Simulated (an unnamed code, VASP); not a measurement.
**Cross-check of CaBr2 between VASP and the unnamed code**

One calculation is typed for both programs; each brings its own data sets and cutoff. How far apart do they land?

Method: plane waves, with VASP 6.6.1 beside it; single point at LDA, in the unnamed code.

The database entry behind the starting cell differs from later determinations by our own check (inner coordinates taken from another compound), so it need not match the best structure at ambient conditions.

## 1. The starting structure

It takes space group Pnnm (No. 58, orthorhombic). The conventional cell has a = 6.584 Å, b = 6.871 Å, c = 4.342 Å, α = 90.00°, β = 90.00°, γ = 90.00°. Nearest to Br lie 3 Ca at 2.87 to 2.89 Å. Ca has 6 Br at 2.87 to 2.89 Å nearest. Farther neighbours and most contacts between anions are not listed.

## 2. The unnamed code: single point, LDA

The unnamed code runs on its default PAW (the set named soft_2) files.

With cell and atoms fixed, the geometry can't cause a difference; cores, projectors, grids and the points listed under the comparison can.

Input file input.yaml:

```yaml
crystal:
  lattice:
    - [6.584, 0.0, 0.0]
    - [0.0, 6.871, 0.0]
    - [0.0, 0.0, 4.342]
  atoms:
    - { symbol: Br, position: [0.225, 0.825, 0.5] }
    - { symbol: Br, position: [0.775, 0.175, 0.5] }
    - { symbol: Br, position: [0.725, 0.675, 0.0] }
    - { symbol: Br, position: [0.275, 0.325, 0.0] }
    - { symbol: Ca, position: [0.5, 0.5, 0.5] }
    - { symbol: Ca, position: [0.0, 0.0, 0.0] }
hamiltonian:
  xc: lda
  pseudopotentials: { kind: paw }
kpoints:
  mp_grid: { grid: [3, 3, 5] }
scf:
  occupations: { method: gaussian, width: 0.01 }
  n_extra_bands: 5
output:
  forces: true
  stress: true
  eigenvalues: true
```

The run is started by

```sh
$ dft run input.yaml --threads 4 --pin off --max-ram 9216MiB --backend cpu --events-out ev --progress --plain --runs-dir out
```

Numbers of over 12 decimals in the logs are rounded to 6 here.

The log of the run:

```text
scf.n_extra_bands = 5 over 24 filled bands (N_el = 48.0): the run solves 29 bands
Engine: dft, x86_64-unknown-linux-gnu
Pseudopotentials: kind: paw
Pseudopotential: Br, paw, valence charge 7, recommended cutoff 420 eV (normal), Br.paw
Pseudopotential: Ca, paw, valence charge 10, recommended cutoff 420 eV (normal), Ca.paw
Functional definition: SPW92
  exchange = slater_x
  correlation = pw_c
Crystal: 6 atoms, lattice volume = 196.426 Å³
Basis set: ecut = 420 eV, 3839 PW (Γ)
Bands: 29, of which v1, the nominal top of the filled ones, is band 24 counted from 1 (23 counted from 0)
Symmetry: 8 space group operations
Space group: Pnnm (ITA 58), of the structure as read, at distance tolerance 5.8e-5 Å
k-points: 12 of 45
Non-local potential: Br, projectors of the file, l = 0: 2, l = 1: 2, l = 2: 2
Non-local potential: Ca, projectors of the file, l = 0: 3, l = 1: 2, l = 2: 2
PAW form: soft (Blöchl's): semilocal exchange-correlation on the pseudo side does not see the compensation charge
PAW frozen core: Br, regenerated for the run's functional, and the local potential with it (the file was generated under x = pbe(κ = 0.804, μ = 0.219515), c = pbe(β = 0.066725))
PAW frozen core: Ca, regenerated for the run's functional, and the local potential with it (the file was generated under x = pbe(κ = 0.804, μ = 0.219515), c = pbe(β = 0.066725))
PAW one-centre angular grid: Br, 110 points (default); XC on 64 Gauss nodes
PAW one-centre angular grid: Ca, 110 points (default); XC on 64 Gauss nodes
Initial density: superposition of atomic densities (neutral atoms: chi_scale 0, normalization atom), corrected by the library's trained network
Initial wavefunctions: pseudopotential atomic-orbital guess
Functional: x = slater, c = lda
SCF iter   1: F=—  HF=-14332.821261 eV  |F-HF|=—  |Δ(HF+E_count)|=         —  Δρ=4.21e-3  dr2=2.30e-2  ethr=1.77e-3  ⟨swp⟩=12.0  Hψ=2212  notcnv=0
preconditioner: auto → Resta (q_TF=auto, 2.157 Å⁻¹)  ε∞=3.5  [insulator: Δε(μ)=4.267 eV  Ē_g=9.428 eV  σ=0.010 eV  W_gap=1.00  n_scr=38 (ndim 8)  ℏωp=15.0 eV  f_vac=0.045  D(μ)=0.00/eV (n_scr^D=0)  ε∞_Penn≈3.5]
SCF iter   2: F=—  HF=-14332.818645 eV  |F-HF|=—  |Δ(HF+E_count)|=   2.62e-3  Δρ=2.38e-3  dr2=8.22e-3  ethr=4.79e-5  ⟨swp⟩=3.0  Hψ=625  notcnv=0  defer=12
SCF iter   3: F=—  HF=-14332.817311 eV  |F-HF|=—  |Δ(HF+E_count)|=   1.33e-3  Δρ=2.61e-4  dr2=1.52e-4  ethr=1.71e-5  ⟨swp⟩=2.2  Hψ=529  notcnv=0  defer=12
SCF iter   4: F=—  HF=-14332.817306 eV  |F-HF|=—  |Δ(HF+E_count)|=   5.14e-6  Δρ=9.96e-5  dr2=1.97e-5  ethr=3.17e-7  ⟨swp⟩=2.9  Hψ=661  notcnv=0  defer=12
SCF iter   5: F=—  HF=-14332.817325 eV  |F-HF|=—  |Δ(HF+E_count)|=   1.88e-5  Δρ=1.80e-5  dr2=1.01e-6  ethr=4.11e-8  ⟨swp⟩=2.1  Hψ=475  notcnv=0  defer=12
SCF iter   6: F=-14332.817326 eV  HF=-14332.817326 eV  |F-HF|=2.85e-8  |Δ(HF+E_count)|=   7.54e-7  Δρ=3.70e-6  dr2=4.98e-8  ethr=2.08e-10  ⟨swp⟩=10.6  Hψ=1688  notcnv=0
SCF 1 converged in 6 iterations: F = -14332.817326 eV  dr2 = 4.98e-8
  greatest PAW one-centre occupation: 0.996 electrons in one spin orbital (limit 2), on the Ca atom at site 5 (counted from 0), in its partial waves of l = 0
SCF converged after 6 iterations
Free energy (F): -14332.817326 eV
Harris-Foulkes:  -14332.817326 eV  (|F-HF|=2.85e-8)
Internal energy: -14332.817326 eV  (E = F + TS)
E sigma→0 (E₀):  -14332.817326 eV
Fermi energy:    4.077090 eV
--- Per-component energies (eV) ---
  E_band       = -438.138776
  E_kinetic    = 1090.959351
  E_local      = -2775.865793  (includes V_loc(G=0)·N_el)
  E_nonlocal   = 420.778476
  E_hartree    = 883.881590
  E_xc         = -1317.185440
  E_vxc        = -761.676641  (∫ρ·V_xc dr)
  E_paw        = -10274.924722  (= ΣΔE_a)
  E_vpaw       = -180.102033  (= ΣTr[D̂ρ^β])
  E_aug_tail   = -0.000010  (compensation charges beyond the density's cutoff)
  E_ewald      = -2361.853155
  E_core_change = 1.392377  (= ΣΔE_core)
  E_smearing   = -0.000000  (= −TS)
  E_closure    = -0.000000  (closes the sum)
  Σ components = -14332.817326   (vs F -14332.817326, Δ=0.00e0)
--- Forces (eV/Å), atoms counted from 1 ---
  atom   1  Br    -0.08903406     0.07443771     0.00000000
  atom   2  Br     0.08903406    -0.07443771     0.00000000
  atom   3  Br    -0.08903406    -0.07443771     0.00000000
  atom   4  Br     0.08903406     0.07443771     0.00000000
  atom   5  Ca    -0.00000000     0.00000000     0.00000000
  atom   6  Ca    -0.00000000     0.00000000     0.00000000
  max |Σ_I F_I| component: 1.39e-17 eV/Å
--- Stress (GPa, compression-positive) ---
       -1.845234       0.000000       0.000000
        0.000000      -1.806772       0.000000
        0.000000       0.000000      -2.252771
  P = ⅓ Tr σ = -1.9683 GPa (-19.683 kbar)
--- Band table (eV; the first three rows and the last of 12) ---
  k-point 0: bands = [... 20 lower, 1.5292, 1.7759, 1.8166, 1.9263, 6.2279, 6.2570, 6.7510, 7.1669, ... 1 higher]
  k-point 1: bands = [... 20 lower, 0.9158, 1.5953, 1.6427, 1.7732, 6.7148, 6.9372, 7.0806, 7.1115, ... 1 higher]
  k-point 2: bands = [... 20 lower, 0.7884, 1.3033, 1.3397, 1.3418, 7.1157, 7.3079, 7.3343, 7.3824, ... 1 higher]
  k-point 11: bands = [... 20 lower, 1.2014, 1.4085, 1.4717, 1.6005, 6.7788, 7.0063, 7.2007, 7.5505, ... 1 higher]
```

The job ended after 2.1 s (4 threads of AMD EPYC 7B13 (Zen 3), shared host; peak memory 0.52 GiB).

The run ends at a pressure of -1.97 GPa, with forces up to 0.12 eV/Å.

## 3. VASP: single point, LDA

The same cell, functional (in two slightly different forms), mesh and smearing now go to VASP, with its own data sets and cutoff.

Lines of VASP's logs that name or quote its potential files are left out.

Input file INCAR:

```
SYSTEM = CaBr2
PREC = Accurate
ENCUT = 400
EDIFF = 1E-07
NELM = 100
ISMEAR = 0
SIGMA = 0.01
LREAL = .FALSE.
ALGO = Normal
GGA = CA
NBANDS = 30
LORBIT = 11
LWAVE = .FALSE.
LCHARG = .FALSE.
KPAR = 4
```

Input file POSCAR:

```
CaBr2
1.0
    6.5840000000      0.0000000000      0.0000000000
    0.0000000000      6.8710000000      0.0000000000
    0.0000000000      0.0000000000      4.3420000000
Br Ca
4 2
Direct
    0.2250000000      0.8250000000      0.5000000000
    0.7750000000      0.1750000000      0.5000000000
    0.7250000000      0.6750000000      0.0000000000
    0.2750000000      0.3250000000      0.0000000000
    0.5000000000      0.5000000000      0.5000000000
    0.0000000000      0.0000000000      0.0000000000
```

Input file KPOINTS:

```
Automatic mesh
0
Gamma
3 3 5
0 0 0
```

The projector-augmented-wave data sets are Br and Ca_sv (PBE family, release 64).

The run is started by

```sh
$ mpirun -np 4 vasp_std
```

The log of the run:

```text
[banner, memory and clock lines left out]
running    4 mpi-ranks, on    1 nodes
 distrk:  each k-point on    1 cores,    4 groups
 distr:  one band on    1 cores,    1 groups

 POSCAR found type information on POSCAR BrCa
 POSCAR found :  2 types and       6 ions
|                                                                             |
|               ----> ADVICE to this user running VASP <----                  |
|                                                                             |
|     You enforced a specific xc type in the INCAR file but a different       |
|     [... a line on the potential file left out ...]
|     I HOPE YOU KNOW WHAT YOU ARE DOING!                                     |
|                                                                             |

 LDA part: xc-table for (Slater(with rela. corr.)+CA(PZ))
 , standard interpolation
 POSCAR, INCAR and KPOINTS ok, starting setup
 FFT: planning ... GRIDC
 FFT: planning ... GRID_SOFT
 FFT: planning ... GRID
 WAVECAR not read
 entering main loop
       N       E                     dE             d eps       ncg     rms          rms(c)
DAV:   1     0.365602208924E+03    0.36560E+03   -0.18900E+04   720   0.116E+03
DAV:   2     0.321352362063E+01   -0.36239E+03   -0.35284E+03   982   0.308E+02
DAV:   3    -0.244477767847E+02   -0.27661E+02   -0.27551E+02  1038   0.789E+01
DAV:   4    -0.255886351869E+02   -0.11409E+01   -0.11388E+01  1192   0.151E+01
DAV:   5    -0.256336822224E+02   -0.45047E-01   -0.45039E-01  1060   0.200E+00    0.593E+00
DAV:   6    -0.253925327667E+02    0.24115E+00   -0.51476E-01   888   0.287E+00    0.346E+00
DAV:   7    -0.253543005965E+02    0.38232E-01   -0.29227E-01   992   0.247E+00    0.760E-01
DAV:   8    -0.253532929564E+02    0.10076E-02   -0.30650E-02   976   0.788E-01    0.133E-01
DAV:   9    -0.253536517478E+02   -0.35879E-03   -0.18483E-03  1144   0.181E-01    0.701E-02
DAV:  10    -0.253537428395E+02   -0.91092E-04   -0.18442E-04   968   0.620E-02    0.134E-02
DAV:  11    -0.253537441510E+02   -0.13116E-05   -0.15207E-05   984   0.219E-02    0.866E-03
DAV:  12    -0.253537448330E+02   -0.68195E-06   -0.20658E-06   992   0.571E-03    0.249E-03
DAV:  13    -0.253537450258E+02   -0.19286E-06   -0.36553E-07   768   0.331E-03    0.112E-03
DAV:  14    -0.253537450587E+02   -0.32909E-07   -0.34776E-08   576   0.992E-04
   1 F= -.25353745E+02 E0= -.25353745E+02  d E =-.226790E-14
```

OUTCAR, selected parts (step 3):

```text
ion  position               nearest neighbor table
   1  0.225  0.825  0.500-   5 2.87   6 2.89   6 2.89
   2  0.775  0.175  0.500-   5 2.87   6 2.89   6 2.89
   3  0.725  0.675  0.000-   6 2.87   5 2.89   5 2.89
   4  0.275  0.325  0.000-   6 2.87   5 2.89   5 2.89
   5  0.500  0.500  0.500-   1 2.87   2 2.87   3 2.89   4 2.89   3 2.89   4 2.89
   6  0.000  0.000  0.000-   3 2.87   4 2.87   1 2.89   2 2.89   1 2.89   2 2.89

  LATTYP: Found a simple orthorhombic cell.
 ALAT       =     4.3420000000
 B/A-ratio  =     1.5163519116
 C/A-ratio  =     1.5824504836

 Subroutine GETGRP returns: Found  8 space group operations
 (whereof  4 operations were pure point group operations)

The static configuration has the point symmetry C_2h.
 The point group associated with its full space group is D_2h.

 Found     12 irreducible k-points:

   k-points           NKPTS =     12   k-points in BZ     NKDIM =     12   number of bands    NBANDS=     30

   dimension x,y,z NGX =    48 NGY =   48 NGZ =   28
   dimension x,y,z NGXF=    96 NGYF=   96 NGZF=   56

   ENCUT  =  400.0 eV  29.40 Ry    5.42 a.u.  10.74 11.20  7.08*2*pi/ulx,y,z

   NELECT =      48.0000    total number of electrons

 k-points in reciprocal lattice and weights: Automatic mesh
   0.00000000  0.00000000  0.00000000       0.022
   0.33333333  0.00000000  0.00000000       0.044
   0.00000000  0.33333333  0.00000000       0.044
   0.33333333  0.33333333  0.00000000       0.089
   0.00000000  0.00000000  0.20000000       0.044
   0.33333333  0.00000000  0.20000000       0.089
   0.00000000  0.33333333  0.20000000       0.089
   0.33333333  0.33333333  0.20000000       0.178
   0.00000000  0.00000000  0.40000000       0.044
   0.33333333  0.00000000  0.40000000       0.089
   0.00000000  0.33333333  0.40000000       0.089
   0.33333333  0.33333333  0.40000000       0.178

 average (electrostatic) potential at core
       1 -64.2151       2 -64.2151       3 -64.2151       4 -64.2151       5 -48.1459
       6 -48.1459

 E-fermi :  -0.5867

 k-point     1 :       0.0000    0.0000    0.0000
  band No.  band energies     occupation
    ...
     20      -1.8237      2.00000
     21      -1.0316      2.00000
     22      -0.7852      2.00000
     23      -0.7442      2.00000
     24      -0.6364      2.00000
     25       3.6508      0.00000
     26       3.7080      0.00000
     27       4.1757      0.00000
     28       4.5899      0.00000
     29       4.6391      0.00000
    ...

 k-point     2 :       0.3333    0.0000    0.0000
  band No.  band energies     occupation
    ...
     20      -1.5729      2.00000
     21      -1.4833      2.00000
     22      -1.2122      2.00000
     23      -0.8749      2.00000
     24      -0.7183      2.00000
     25       3.9376      0.00000
     26       4.1302      0.00000
     27       4.6417      0.00000
     28       4.7682      0.00000
     29       4.8930      0.00000
    ...

 k-point     3 :       0.0000    0.3333    0.0000
  band No.  band energies     occupation
    ...
     20      -1.5979      2.00000
     21      -1.4504      2.00000
     22      -1.2296      2.00000
     23      -0.8800      2.00000
     24      -0.8473      2.00000
     25       3.9207      0.00000
     26       4.1017      0.00000
     27       4.6022      0.00000
     28       4.8545      0.00000
     29       4.8690      0.00000
    ...

  Total       -2.1648261     -2.1104586     -2.6310737      0.0000000      0.0000000      0.0000000
  in kB      -17.6576949    -17.2142388    -21.4607058      0.0000000      0.0000000      0.0000000
  external PRESSURE =     -18.7775465 kB  Pullay stress =       0.0000000 kB

  energy-cutoff  :      400.00
  volume of cell :      196.43
      direct lattice vectors                 reciprocal lattice vectors
     6.584000000  0.000000000  0.000000000     0.151883354  0.000000000  0.000000000
     0.000000000  6.871000000  0.000000000     0.000000000  0.145539223  0.000000000
     0.000000000  0.000000000  4.342000000     0.000000000  0.000000000  0.230308614

 POSITION                                       TOTAL-FORCE (eV/Angst)
 -----------------------------------------------------------------------------------
      1.48140      5.66858      2.17100        -0.081892      0.073632      0.000000
      5.10260      1.20242      2.17100         0.081892     -0.073632      0.000000
      4.77340      4.63792      0.00000        -0.081892     -0.073632      0.000000
      1.81060      2.23308      0.00000         0.081892      0.073632      0.000000
      3.29200      3.43550      2.17100         0.000000      0.000000      0.000000
      0.00000      0.00000      0.00000         0.000000      0.000000      0.000000
 -----------------------------------------------------------------------------------
    total drift:                               -0.000000     -0.000000     -0.000000

  FREE ENERGIE OF THE ION-ELECTRON SYSTEM (eV)
  ---------------------------------------------------
  free  energy   TOTEN  =       -25.3537450587 eV

  energy  without entropy=      -25.3537450587  energy(sigma->0) =      -25.35374506

 total charge
# of ion       s       p       d       tot
------------------------------------------
    1        1.593   3.271   0.004   4.868
    2        1.593   3.271   0.004   4.868
    3        1.593   3.271   0.004   4.868
    4        1.593   3.271   0.004   4.868
    5        2.029   5.842   0.224   8.095
    6        2.029   5.842   0.224   8.095
--------------------------------------------------
tot         10.431  24.767   0.464  35.662

[... 3 further parts left out ...]
```

The run ends at a pressure of -1.88 GPa, with forces up to 0.11 eV/Å.

## 4. Differences

Known differences besides the PAW data sets themselves: the two LDA forms differ slightly; the cutoff is 420 eV in the unnamed code and 400 eV in VASP; the unnamed code makes its cores anew for this functional, VASP keeps those of its PBE data sets. Total energies have different zeros and are not compared.

The two programs side by side:

```tsv
quantity	unnamed code	VASP	difference
pressure (GPa)	-1.97	-1.88	-0.09
gap on the k mesh (eV)	4.302	4.287	+0.014
```

Forces (eV/Å; atoms numbered as in POSCAR):

```tsv
atom	unnamed code x, y, z	VASP x, y, z
Br1	-0.089, 0.074, 0.000	-0.082, 0.074, 0.000
Br2	0.089, -0.074, 0.000	0.082, -0.074, 0.000
Br3	-0.089, -0.074, 0.000	-0.082, -0.074, 0.000
Br4	0.089, 0.074, 0.000	0.082, 0.074, 0.000
Ca5	0.000, 0.000, 0.000	0.000, 0.000, 0.000
Ca6	0.000, 0.000, 0.000	0.000, 0.000, 0.000
```

The forces differ by 3.4 meV/Å r.m.s., which is 6.5 % of the r.m.s. force of 0.05 eV/Å (both taken over all components). The unnamed code's pressure holds a Pulay correction of 0.02 GPa; VASP's holds none.

## 5. Summary of results

```json
{
 "r.m.s. force difference (single point, LDA)": "3.4 meV/Å"
}
```

**Reading.** The r.m.s. force difference is 3.4 meV/Å (single point, LDA), within the 12 meV/Å picked in this series as the mark of a large difference. How closely two codes agree says nothing of how well the functional describes the real material.

[Lines on the potential files, build, host, timing and source positions are cut from VASP's logs without a mark.]

[Logs are printed without paths, hosts, clocks, repeated set-up lines and the standing remarks that a program may print on its own settings, such as how far it seeks lower states.]

[Hosts, paths, dates, database ids (printed as entryN), source tags and the programs' standing remarks are cut or masked in the printed files.]
